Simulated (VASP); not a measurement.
# Si (Fd-3m) in VASP: further runs

One crystal, Si, is run at these levels: PBE; tasks: G0W0 quasiparticle levels.

All numbers are computed with VASP 6.6.1; they aren't measurements. Logs are shortened: lines on timing, memory, paths and dates and some standing lists are left out, and cuts for length are marked.

**1. The structure**

It takes space group Fd-3m (No. 227, cubic). The conventional cell has a = 5.444 Å, b = 5.444 Å, c = 5.444 Å, α = 90.00°, β = 90.00°, γ = 90.00°. Around Si (site symmetry -43m) lie 4 Si at 2.36 Å.

**2. G0W0 quasiparticle levels, PBE**

POSCAR reads:

```
Si
1.0
    0.0000000000      2.7218511865      2.7218511865
    2.7218511865      0.0000000000      2.7218511865
    2.7218511865      2.7218511865      0.0000000000
Si
2
Direct
    0.5000000000      0.5000000000      0.5000000000
    0.7500000000      0.7500000000      0.7500000000
```

INCAR.step1 reads:

```
SYSTEM = Si
ALGO     = Normal         ! electronic algorithm
EDIFF    = 1E-8           ! SCF threshold, eV
ENCUT    = 450            ! plane-wave cutoff, eV
GGA      = PE             ! functional
ISMEAR   = 0              ! smearing method
LASPH    = .True.         ! aspherical terms in the spheres
LCHARG   = .False.        ! write CHGCAR
LREAL    = .False.        ! projectors in reciprocal space
LWAVE    = .True.         ! write WAVECAR
NELM     = 100            ! most SCF steps
PREC     = Accurate       ! precision mode
SIGMA    = 0.01           ! smearing width, eV
```

INCAR.step2 reads:

```
SYSTEM = Si
ALGO     = Exact          ! electronic algorithm
EDIFF    = 1E-8           ! SCF threshold, eV
ENCUT    = 450            ! plane-wave cutoff, eV
GGA      = PE             ! functional
ISMEAR   = 0              ! smearing method
ISTART   = 1            
LASPH    = .True.         ! aspherical terms in the spheres
LCHARG   = .False.        ! write CHGCAR
LOPTICS  = .True.         ! frequency-dependent dielectric function
LREAL    = .False.        ! projectors in reciprocal space
LWAVE    = .True.         ! write WAVECAR
NBANDS   = 28             ! bands
NELM     = 1              ! most SCF steps
PREC     = Accurate       ! precision mode
SIGMA    = 0.01           ! smearing width, eV
```

INCAR.step3 reads:

```
SYSTEM = Si
ALGO     = EVGW0          ! electronic algorithm
EDIFF    = 1E-8           ! SCF threshold, eV
ENCUT    = 450            ! plane-wave cutoff, eV
ENCUTGW  = 260            ! cutoff of the response function
GGA      = PE             ! functional
ISMEAR   = 0              ! smearing method
ISTART   = 1            
LASPH    = .True.         ! aspherical terms in the spheres
LCHARG   = .False.        ! write CHGCAR
LREAL    = .False.        ! projectors in reciprocal space
LWAVE    = .False.        ! write WAVECAR
NBANDS   = 28             ! bands
NBANDSGW = 12           
NELMGW   = 1            
NOMEGA   = 48             ! frequency points
PREC     = Accurate       ! precision mode
PRECFOCK = Fast         
SIGMA    = 0.01           ! smearing width, eV
```

KPOINTS reads:

```
k-points
0
Gamma
  3 3 3
  0 0 0
```

Potentials or basis: VASP PAW PBE potentials, release 64 (Si_GW).

Launch:

```bash
> cat potpaw_PBE.64/Si_GW/POTCAR > POTCAR
> cp INCAR.step1 INCAR
> mpirun -np 1 vasp_std > vasp.out
> cp INCAR.step2 INCAR
> mpirun -np 1 vasp_std > vasp.out
> cp INCAR.step3 INCAR
> mpirun -np 1 vasp_std > vasp.out
```

OUTCAR:

```text
SYSTEM = Si
   EDIFF = 1E-8
   ENCUT = 450
   ENCUTGW = 260
   GGA = PE
   ISMEAR = 0
   ISTART = 1
   LASPH = .True.
   LREAL = .False.
   NELMGW = 1
   PREC = Accurate
   PRECFOCK = Fast

 Found      4 irreducible k-points:

 Following reciprocal coordinates:
            Coordinates               Weight
  0.000000  0.000000  0.000000      1.000000
  0.333333  0.000000  0.000000      8.000000
  0.333333  0.333333  0.000000      6.000000
 -0.333333  0.333333  0.000000     12.000000
   k-points           NKPTS =      4   k-points in BZ     NKDIM =     27   number of bands    NBANDS=     28
   number of dos      NEDOS =    301   number of ions     NIONS =      2
   total plane-waves  NPLWV =  21952
   dimension x,y,z NGX =    28 NGY =   28 NGZ =   28
   dimension x,y,z NGXF=    56 NGYF=   56 NGZF=   56
   ions per type =               2
   NGX,Y,Z   is equivalent  to a cutoff of  12.09, 12.09, 12.09 a.u.
   NGXF,Y,Z  is equivalent  to a cutoff of  24.19, 24.19, 24.19 a.u.
 SYSTEM =  Si
   PREC   = accura    normal or accurate (medium, high low for compatibility)
   ISTART =      1    job   : 0-new  1-cont  2-samecut
   ICHARG =      0    charge: 1-file 2-atom 10-const
   ISPIN  =      1    spin polarized calculation?
   LNONCOLLINEAR =      F non collinear calculations
   LSORBIT =      F    spin-orbit coupling
   LASPH  =      T    aspherical Exc in radial PAW
   ENCUT  =  450.0 eV  33.07 Ry    5.75 a.u.   6.66  6.66  6.66*2*pi/ulx,y,z
   NELM   =     60;   NELMIN=  2; NELMDL=  0     # of ELM steps
   EDIFF  = 0.1E-07   stopping-criterion for ELM
   LREAL  =      F    real-space projection
   EDIFFG = 0.1E-06   stopping-criterion for IOM
   NSW    =      0    number of steps for IOM
   IBRION =     -1    ionic relax: 0-MD 1-quasi-New 2-CG
   NFREE  =      0    steps in history (QN), initial steepest desc. (CG)
   ISIF   =      0    stress and relaxation
   ISYM   =      3    0-nonsym 1-usesym 2-fastsym
   POTIM  = 0.5000    time-step for ionic-motion
   TEBEG  =    0.0;   TEEND  =   0.0 temperature during run
   PSTRESS=    0.0 pullay stress
   NELECT =       8.0000    total number of electrons
   NUPDOWN=      -1.0000    fix difference up-down
   EMIN   =  10.00;   EMAX   =-10.00  energy-range for DOS
   EFERMI =   0.00;   METHOD = LEGACY
   ISMEAR =     0;   SIGMA  =   0.01  broadening in eV -4-tet -1-fermi 0-gaus
   EFERMI_NEDOS =   21; number of points for ismear=-14 and -15
   IALGO  =     38    algorithm
   IMIX   =      4    mixing-type and parameters
     AMIX     =   0.40;   BMIX     =  1.00
     AMIX_MAG =   1.60;   BMIX_MAG =  1.00
  volume/ion in A,a.u.               =      20.16       136.08
  Fermi-wavevector in a.u.,A,eV,Ry     =   0.954766  1.804247 12.402783  0.911579
  Thomas-Fermi vector in A             =   2.083543
   LORBIT       =      0    0 simple, 1 ext, 2 COOP (PROOUT), +10 PAW based schemes
   GGA     = PE    functional components
   LHFCALC =     T    Hartree Fock is set to
   PRECFOCK=fast      Normal, Fast or Accurate (Low or Medium for compatibility)
   ENCUT4O =  -1.0   cutoff for four orbital integrals eV
   NKREDX  =     1    reduce k-point grid by
   NKREDY  =     1    reduce k-point grid by
   NKREDZ  =     1    reduce k-point grid by
   AEXX    =    1.0000 exact exchange contribution
   HFSCREEN=    0.0000 screening length (either q_TF or 0.3 A-1)
   HFSCREENC=   0.0000 screening length for correlation (either q_TF or 0.3 A-1)
   ENCUTFOCK=  -1.0 apply spherical cutoff to Coloumb kernel
   IVDW    =     0    specifies the selected vdW correction
   LEPSILON=     F    determine dielectric tensor
   LRPA    =     F    only Hartree local field effects (RPA)
   LRPAFORCE           =     F    calculate RPA forces
   ENCUTGW             = 260.0    cutoff for response function in eV
   ENCUTGWSOFT         = 208.0    soft cutoff for Coulomb kernel in GW response function in eV
   ENCUTLF             =  -1.0    cutoff for local field effects
   NELMGW              =     1    number of iterations in solving QP/BSE equation
   NELMHF              =     1    number of iterations in the inner HF iteration
   NKREDLFX            =     1    NKREDLFY  =   1   NKREDLFZ  =   1
 non-spin polarized calculation
 Gauss-broadening in eV      SIGMA  =   0.01
  energy-cutoff  :      450.00
  volume of cell :       40.33
 maximum number of plane-waves:       893
 NGX is ok and might be reduce to    28
  NGX = 16; NGY = 16; NGZ = 16
   NGX = 13   NGY = 13   NGZ = 13
 maximum number of plane-waves:       389

 QP shifts <psi_nk| G(iteration)W_0 |psi_nk>: iteration 1
 for sc-GW calculations column KS-energies equals QP-energies in previous step
 and V_xc(KS)=  KS-energies - (<T + V_ion + V_H > + <T+V_H+V_ion>^1  + <V_x>^1)

 k-point   1 :       0.0000    0.0000    0.0000
  band No.  KS-energies  QP-energies   sigma(KS)   V_xc(KS)     V^pw_x(r,r')   Z            occupation Imag(sigma)

      1      -6.4325      -6.7134     -10.8029     -10.4342     -17.4248       0.7619       2.0000       1.3909
      2       5.5010       5.4378     -11.5048     -11.4221     -13.4294       0.7641       2.0000       0.0454
      3       5.5010       5.4378     -11.5048     -11.4221     -13.4294       0.7641       2.0000       0.0454
      4       5.5010       5.4378     -11.5048     -11.4221     -13.4294       0.7641       2.0000       0.0454
      5       8.0158       8.5973      -9.3156     -10.0709      -5.3656       0.7699       0.0000      -0.1315
      6       8.0158       8.5973      -9.3156     -10.0709      -5.3656       0.7699       0.0000      -0.1315
      7       8.0158       8.5973      -9.3156     -10.0709      -5.3656       0.7699       0.0000      -0.1315
      8       8.7867       9.5256     -10.0656     -11.0339      -5.5737       0.7632       0.0000      -0.1605
      9      13.1689      13.9810      -8.9120      -9.9879      -4.1513       0.7549       0.0000      -0.2772
     10      13.1689      13.9810      -8.9120      -9.9879      -4.1513       0.7549       0.0000      -0.2772
     11      13.4319      13.5643      -7.4466      -7.6090      -2.4805       0.8152       0.0000      -0.3768
     12      16.6688      16.9913      -7.8304      -8.2483      -2.1676       0.7715       0.0000      -0.6679

 k-point   2 :       0.3333    0.0000    0.0000
  band No.  KS-energies  QP-energies   sigma(KS)   V_xc(KS)     V^pw_x(r,r')   Z            occupation Imag(sigma)

      1      -5.0623      -5.2487     -10.8618     -10.5993     -17.0078       0.7098       2.0000       1.0531
      2       0.1680      -0.0427     -10.8044     -10.5202     -14.3244       0.7410       2.0000       0.2777
      3       4.4958       4.4032     -11.2749     -11.1531     -13.4034       0.7601       2.0000       0.0632
      4       4.4958       4.4032     -11.2749     -11.1531     -13.4034       0.7601       2.0000       0.0632
      5       7.2191       7.7503      -9.4095     -10.1028      -5.4756       0.7661       0.0000      -0.1094
      6       8.9604       9.5435      -9.1123      -9.8666      -4.9457       0.7730       0.0000      -0.1737
      7       8.9604       9.5435      -9.1123      -9.8666      -4.9457       0.7730       0.0000      -0.1737
      8      13.3234      13.6697      -8.4104      -8.8577      -3.1419       0.7740       0.0000      -0.4061
      9      13.4336      14.0967      -8.9252      -9.7882      -3.9518       0.7684       0.0000      -0.3818
     10      13.4336      14.0967      -8.9252      -9.7882      -3.9518       0.7684       0.0000      -0.3818
     11      14.5657      15.0226      -8.5552      -9.1562      -3.3876       0.7601       0.0000      -0.3925
     12      19.0513      19.5354      -8.5636      -9.2111      -2.6653       0.7476       0.0000      -0.7403

 k-point   3 :       0.3333    0.3333    0.0000
  band No.  KS-energies  QP-energies   sigma(KS)   V_xc(KS)     V^pw_x(r,r')   Z            occupation Imag(sigma)

      1      -4.5371      -4.7369     -10.9006     -10.6186     -16.7869       0.7086       2.0000       0.9414
      2       0.4886       0.3324     -11.3544     -11.1432     -14.8598       0.7390       2.0000       0.2521
      3       3.0777       2.9135     -10.9243     -10.7048     -13.4407       0.7481       2.0000       0.0842
      4       3.0777       2.9135     -10.9243     -10.7048     -13.4407       0.7481       2.0000       0.0842
      5       6.2001       6.5740      -8.6797      -9.1598      -5.0102       0.7788       0.0000      -0.0902
      6       7.4600       7.8484      -8.3789      -8.8784      -4.3832       0.7776       0.0000      -0.1152
      7      12.7127      13.4561      -9.7283     -10.7080      -4.7382       0.7587       0.0000      -0.3789
      8      12.7127      13.4561      -9.7283     -10.7080      -4.7382       0.7587       0.0000      -0.3789
      9      15.2618      16.0854      -9.8658     -10.9514      -4.4190       0.7587       0.0000      -0.4590
     10      15.3039      16.1658      -8.9420     -10.0353      -3.7360       0.7883       0.0000      -0.4839
     11      18.5419      18.9447      -8.3369      -8.8703      -2.5853       0.7553       0.0000      -0.6696
     12      18.8973      19.6509      -9.0601     -10.0577      -2.8971       0.7554       0.0000      -0.9562

 k-point   4 :      -0.3333    0.3333    0.0000
  band No.  KS-energies  QP-energies   sigma(KS)   V_xc(KS)     V^pw_x(r,r')   Z            occupation Imag(sigma)

      1      -3.1838      -3.3613     -11.1511     -10.9016     -16.4741       0.7115       2.0000       0.7107
      2      -1.2644      -1.4489     -11.1434     -10.8864     -15.5005       0.7178       2.0000       0.4267
      3       1.0888       0.8397     -10.1794      -9.8453     -12.9795       0.7454       2.0000       0.1734
      4       3.3836       3.2314     -11.0180     -10.8165     -13.4271       0.7553       2.0000       0.0747
      5       7.0350       7.4435      -8.6191      -9.1442      -4.7336       0.7778       0.0000      -0.1068
      6      11.2761      11.7562      -9.0790      -9.7014      -4.5675       0.7713       0.0000      -0.2667
      7      11.9137      12.6117      -9.3244     -10.2516      -4.3400       0.7529       0.0000      -0.3492
      8      12.5261      13.2181      -9.5965     -10.5050      -4.6738       0.7618       0.0000      -0.3514
      9      12.8638      13.5240      -9.3782     -10.2605      -4.1378       0.7482       0.0000      -0.3851
     10      13.1278      13.7532      -8.9478      -9.7484      -4.1666       0.7811       0.0000      -0.3730
     11      19.8065      20.2745      -8.0439      -8.6604      -2.3238       0.7591       0.0000      -0.7717
     12      20.3688      20.7335      -7.6998      -8.1740      -2.0224       0.7692       0.0000      -0.8247
```

Run time: 21 s. Hardware: 1 thread of Intel Xeon 6975P-C (Granite Rapids), shared host; peak memory 0.37 GiB.

The run converged, but some of its settings lie outside the range that counts as converged, so its numbers aren't taken as properties of the crystal.

What came out:

* Band gap on the k mesh, mean-field level: 0.70 eV, indirect (least direct gap 2.51 eV)
* Quasiparticle gap: 1.14 eV
* Least direct quasiparticle gap: 3.16 eV

Caveat: the k mesh is coarse (spacing up to 0.67 Å⁻¹), so the values aren't converged; bands, screening cutoff and mesh are small and nothing is extrapolated, so the quasiparticle values aren't converged; an odd mesh through Γ misses points on the zone boundary, where band edges often lie.

(Part 1 of 3 ends here.)
